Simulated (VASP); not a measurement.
# Si (P6/mmm) in VASP: notebook, part 2 of 2

VASP 6.6.1.

## Step 3: Single point, LDA (strain -0.030 along x and y, +0.015 along z)

INCAR reads:

```
ALGO = Normal ; EDIFF = 1E-7
ENCUT = 520 ; ISIF = 2
ISMEAR = 0 ; LASPH = True
LCHARG = False ; LREAL = False
LWAVE = False ; NBANDS = 8
NELM = 60 ; PREC = Accurate
SIGMA = 0.15
```

KPOINTS reads:

```
k-points
0
Gamma
  24 24 20
```

POSCAR reads:

```
Si
1.0
    2.5419265304      0.0000000000      0.0000000000
   -1.2709632652      2.2013729499      0.0000000000
    0.0000000000      0.0000000000      2.5033497058
Si
1
Direct
    0.0000000000      0.0000000000      0.0000000000
```

Potentials or basis: VASP PAW LDA potentials, release 64 (Si).

On the command line:

```console
$ cat potpaw_LDA.64/Si/POTCAR > POTCAR
$ mpirun -np 1 vasp_std > vasp.out
```

OUTCAR:

```text
EDIFF = 1E-7
   ENCUT = 520
   ISIF = 2
   ISMEAR = 0
   LASPH = True
   LREAL = False
   NELM = 60
   PREC = Accurate

 ion  position               nearest neighbor table
   1  0.000  0.000  0.000-

  LATTYP: Found a hexagonal cell.
 ALAT       =     2.5419265304
 C/A-ratio  =     0.9848237846

  Lattice vectors:

 A1 = (   2.5419265304,   0.0000000000,   0.0000000000)
 A2 = (  -1.2709632652,   2.2013729499,   0.0000000000)
 A3 = (   0.0000000000,   0.0000000000,   2.5033497058)

Analysis of symmetry for initial positions (statically):
=====================================================================
 Subroutine PRICEL returns:
 Original cell was already a primitive cell.

 Routine SETGRP: Setting up the symmetry group for a
 hexagonal supercell.

 Subroutine GETGRP returns: Found 24 space group operations
 (whereof 24 operations were pure point group operations)
 out of a pool of 24 trial point group operations.

The static configuration has the point symmetry D_6h.

Analysis of symmetry for dynamics (positions and initial velocities):
=====================================================================
 Subroutine PRICEL returns:
 Original cell was already a primitive cell.

 Routine SETGRP: Setting up the symmetry group for a
 hexagonal supercell.

 Subroutine GETGRP returns: Found 24 space group operations
 (whereof 24 operations were pure point group operations)
 out of a pool of 24 trial point group operations.

The dynamic configuration has the point symmetry D_6h.

 Subroutine INISYM returns: Found 24 space group operations
 (whereof 24 operations are pure point group operations),
 and found     1 'primitive' translations

----------------------------------------------------------------------------------------

                                     Primitive cell

  volume of cell :      14.0081

  direct lattice vectors                    reciprocal lattice vectors
     2.541926530  0.000000000  0.000000000     0.393402401  0.227130982  0.000000000
    -1.270963265  2.201372950  0.000000000     0.000000000  0.454261964  0.000000000
     0.000000000  0.000000000  2.503349706     0.000000000  0.000000000  0.399464764

  length of vectors
     2.541926530  2.541926530  2.503349706     0.454261964  0.454261964  0.399464764

  position of ions in fractional coordinates (direct lattice)
     0.000000000  0.000000000  0.000000000

  ion indices of the primitive-cell ions
   primitive index   ion index
                 1           1

----------------------------------------------------------------------------------------

 KPOINTS: k-points

Automatic generation of k-mesh.
 Grid dimensions read from file:
 generate k-points for:   24   24   20

 Generating k-lattice:

  Cartesian coordinates                     Fractional coordinates (reciprocal lattice)
     0.016391767  0.009463791  0.000000000     0.041666667  0.000000000  0.000000000
     0.000000000  0.018927582  0.000000000     0.000000000  0.041666667  0.000000000
     0.000000000  0.000000000  0.019973238     0.000000000  0.000000000  0.050000000

  Length of vectors
     0.018927582  0.018927582  0.019973238

  Shift w.r.t. Gamma in fractional coordinates (k-lattice)
     0.000000000  0.000000000  0.000000000

 Subroutine IBZKPT returns following result:
 ===========================================

 Found    671 irreducible k-points:

 Following reciprocal coordinates:
            Coordinates               Weight
  0.000000  0.000000  0.000000      1.000000
  0.041667 -0.000000  0.000000      6.000000
  0.083333  0.000000  0.000000      6.000000
  0.125000 -0.000000  0.000000      6.000000
  0.166667  0.000000  0.000000      6.000000
  0.208333  0.000000  0.000000      6.000000
[... 16 lines left out ...]
  0.416667  0.041667  0.000000     12.000000
  0.458333  0.041667  0.000000     12.000000
 [... further k-points ...]
   k-points           NKPTS =    671   k-points in BZ     NKDIM =    671   number of bands    NBANDS=      8
   number of dos      NEDOS =    301   number of ions     NIONS =      1
   total plane-waves  NPLWV =   8000
   dimension x,y,z NGX =    20 NGY =   20 NGZ =   20
   dimension x,y,z NGXF=    40 NGYF=   40 NGZF=   40
   ions per type =               1
   NGX,Y,Z   is equivalent  to a cutoff of  13.08, 13.08, 13.28 a.u.
   NGXF,Y,Z  is equivalent  to a cutoff of  26.16, 26.16, 26.56 a.u.
 SYSTEM =  unknown system
   PREC   = accura    normal or accurate (medium, high low for compatibility)
   ISTART =      0    job   : 0-new  1-cont  2-samecut
   ICHARG =      2    charge: 1-file 2-atom 10-const
   ISPIN  =      1    spin polarized calculation?
   LNONCOLLINEAR =      F non collinear calculations
   LSORBIT =      F    spin-orbit coupling
   LASPH  =      T    aspherical Exc in radial PAW
   ENCUT  =  520.0 eV  38.22 Ry    6.18 a.u.   4.73  4.73  4.65*2*pi/ulx,y,z
   NELM   =     60;   NELMIN=  2; NELMDL= -5     # of ELM steps
   EDIFF  = 0.1E-06   stopping-criterion for ELM
   LREAL  =      F    real-space projection
   EDIFFG = 0.1E-05   stopping-criterion for IOM
   NSW    =      0    number of steps for IOM
   IBRION =     -1    ionic relax: 0-MD 1-quasi-New 2-CG
   NFREE  =      0    steps in history (QN), initial steepest desc. (CG)
   ISIF   =      2    stress and relaxation
   ISYM   =      2    0-nonsym 1-usesym 2-fastsym
   POTIM  = 0.5000    time-step for ionic-motion
   TEBEG  =    0.0;   TEEND  =   0.0 temperature during run
   PSTRESS=    0.0 pullay stress
   NELECT =       4.0000    total number of electrons
   NUPDOWN=      -1.0000    fix difference up-down
   EMIN   =  10.00;   EMAX   =-10.00  energy-range for DOS
   EFERMI =   0.00;   METHOD = LEGACY
   ISMEAR =     0;   SIGMA  =   0.15  broadening in eV -4-tet -1-fermi 0-gaus
   EFERMI_NEDOS =   21; number of points for ismear=-14 and -15
   IALGO  =     38    algorithm
   IMIX   =      4    mixing-type and parameters
     AMIX     =   0.40;   BMIX     =  1.00
     AMIX_MAG =   1.60;   BMIX_MAG =  1.00
  volume/ion in A,a.u.               =      14.01        94.53
  Fermi-wavevector in a.u.,A,eV,Ry     =   1.078041  2.037203 15.812328  1.162173
  Thomas-Fermi vector in A             =   2.213969
   LORBIT       =      0    0 simple, 1 ext, 2 COOP (PROOUT), +10 PAW based schemes
   GGA     = CA    functional components
   LHFCALC =     F    Hartree Fock is set to
   AEXX    =    0.0000 exact exchange contribution
   IVDW    =     0    specifies the selected vdW correction
   LEPSILON=     F    determine dielectric tensor
   LRPA    =     F    only Hartree local field effects (RPA)
 non-spin polarized calculation
 Gauss-broadening in eV      SIGMA  =   0.15
  energy-cutoff  :      520.00
  volume of cell :       14.01
 maximum number of plane-waves:       399
 NGX is ok and might be reduce to    20
   NGX =  9   NGY =  9   NGZ =  9

 number of electron       4.0000000 magnetization

 Free energy of the ion-electron system (eV)
  ---------------------------------------------------
  ext. energy  EPLUGINS =         0.00000000
  ---------------------------------------------------
  free energy    TOTEN  =        -5.71344917 eV

  energy without entropy =       -5.70929650  energy(sigma->0) =       -5.71137283

 E-fermi :  10.2570     XC(G=0): -11.3316

 val. band max:       10.2562746634   @ k =   0.2500   0.2083   0.1500
 cond. band min:      10.2593845783   @ k =   0.1667   0.1667   0.2500
 fundamental gap:      0.0031099149
 Fermi energy:        10.2570056350

 k-point     1 :       0.0000    0.0000    0.0000
  band No.  band energies     occupation
      1      -4.2675      2.00000
      2      17.1154      0.00000
      3      17.2955      0.00000
      4      21.9008      0.00000
      5      21.9008      0.00000
      6      23.1845      0.00000
      7      23.1845      0.00000
      8      28.9215      0.00000

 k-point     2 :       0.0417   -0.0000    0.0000
  band No.  band energies     occupation
      1      -4.2157      2.00000
      2      17.1591      0.00000
      3      17.2270      0.00000
      4      21.1945      0.00000
      5      21.3478      0.00000
      6      23.3630      0.00000
      7      23.8255      0.00000
      8      29.5003      0.00000
[... 221 lines left out ...]
 k-point    23 :       0.4167    0.0417    0.0000
  band No.  band energies     occupation
      1       1.3891      2.00000
      2       4.9827      2.00000
      3      15.1345      0.00000
      4      18.4220      0.00000
      5      21.7717      0.00000
      6      25.4492      0.00000
      7      26.4162      0.00000
      8      29.7998      0.00000

 k-point    24 :       0.4583    0.0417    0.0000
  band No.  band energies     occupation
      1       2.4713      2.00000
      2       3.7202      2.00000
      3      15.0495      0.00000
      4      18.3652      0.00000
      5      22.4199      0.00000
      6      24.6463      0.00000
      7      27.3194      0.00000
      8      28.7431      0.00000

 [... further k-points ...]
[... 5 lines left out ...]
  --------------------------------------------------------------------------------------
  -------------------------------------------------------------------------------------
  Total        0.8006919      0.8006919     -0.3177317      0.0000000     -0.0000000      0.0000000
  in kB       91.5794152     91.5794152    -36.3406758      0.0000000     -0.0000000      0.0000000
  external PRESSURE =      48.9393848 kB  Pullay stress =       0.0000000 kB

 VOLUME and BASIS-vectors are now :
 -----------------------------------------------------------------------------
  energy-cutoff  :      520.00
  volume of cell :       14.01
      direct lattice vectors                 reciprocal lattice vectors
     2.541926530  0.000000000  0.000000000     0.393402401  0.227130982  0.000000000
    -1.270963265  2.201372950  0.000000000     0.000000000  0.454261964  0.000000000
     0.000000000  0.000000000  2.503349706     0.000000000  0.000000000  0.399464764

 POSITION                                       TOTAL-FORCE (eV/Angst)
 -----------------------------------------------------------------------------------
      0.00000      0.00000      0.00000        -0.000000      0.000000      0.000000
 -----------------------------------------------------------------------------------
    total drift:                               -0.000000     -0.000000      0.000000

  FREE ENERGIE OF THE ION-ELECTRON SYSTEM (eV)
  ---------------------------------------------------
  free  energy   TOTEN  =        -5.7134491680 eV

  energy  without entropy=       -5.7092964978  energy(sigma->0) =       -5.71137283
```

stdout:

```text
POSCAR found type information on POSCAR Si
 POSCAR found :  1 types and       1 ions
 scaLAPACK will be used
 LDA part: xc-table for (Slater(with rela. corr.)+CA(PZ))
 , standard interpolation
 POSCAR, INCAR and KPOINTS ok, starting setup
 FFT: planning ... GRIDC
 FFT: planning ... GRID_SOFT
 FFT: planning ... GRID
 WAVECAR not read
 entering main loop
```

Run time: 19 s. Hardware: 1 thread of Intel Xeon 6975P-C (Granite Rapids), shared host; peak memory 0.16 GiB.

What came out:

```yaml
Free_energy: -5.7134 eV
Pressure: 4.9 GPa
Band_gap_on_the_k_mesh: zero (band 2 reaches 17.16 eV, above the bottom of band 3 at 5.59 eV)
```

Stress tensor (GPa, compression positive):
```
 9.16  0.00  0.00
 0.00  9.16  0.00
 0.00  0.00 -3.63
```

Levels at points of the mesh, in eV from the Fermi level:
| k point | band 1 | band 2 | band 3 | band 4 | band 5 | band 6 | band 7 |
| --- | --- | --- | --- | --- | --- | --- | --- |
| (0.00, 0.00, 0.00) | -14.52 | 6.86 | 7.04 | 11.64 | 11.64 | 12.93 | 12.93 |
| (0.50, 0.00, 0.00) | -7.40 | -7.02 | 5.92 | 6.94 | 12.26 | 14.21 | 17.26 |
| (0.00, 0.00, 0.50) | -9.99 | -7.55 | 14.93 | 14.93 | 15.31 | 15.31 | 17.66 |
| (0.50, 0.00, 0.50) | -3.48 | -2.07 | -1.87 | 1.32 | 9.26 | 12.77 | 13.19 |

Caveat: the cell differs from its parent crystal (strain -0.030 along x and y, +0.015 along z).
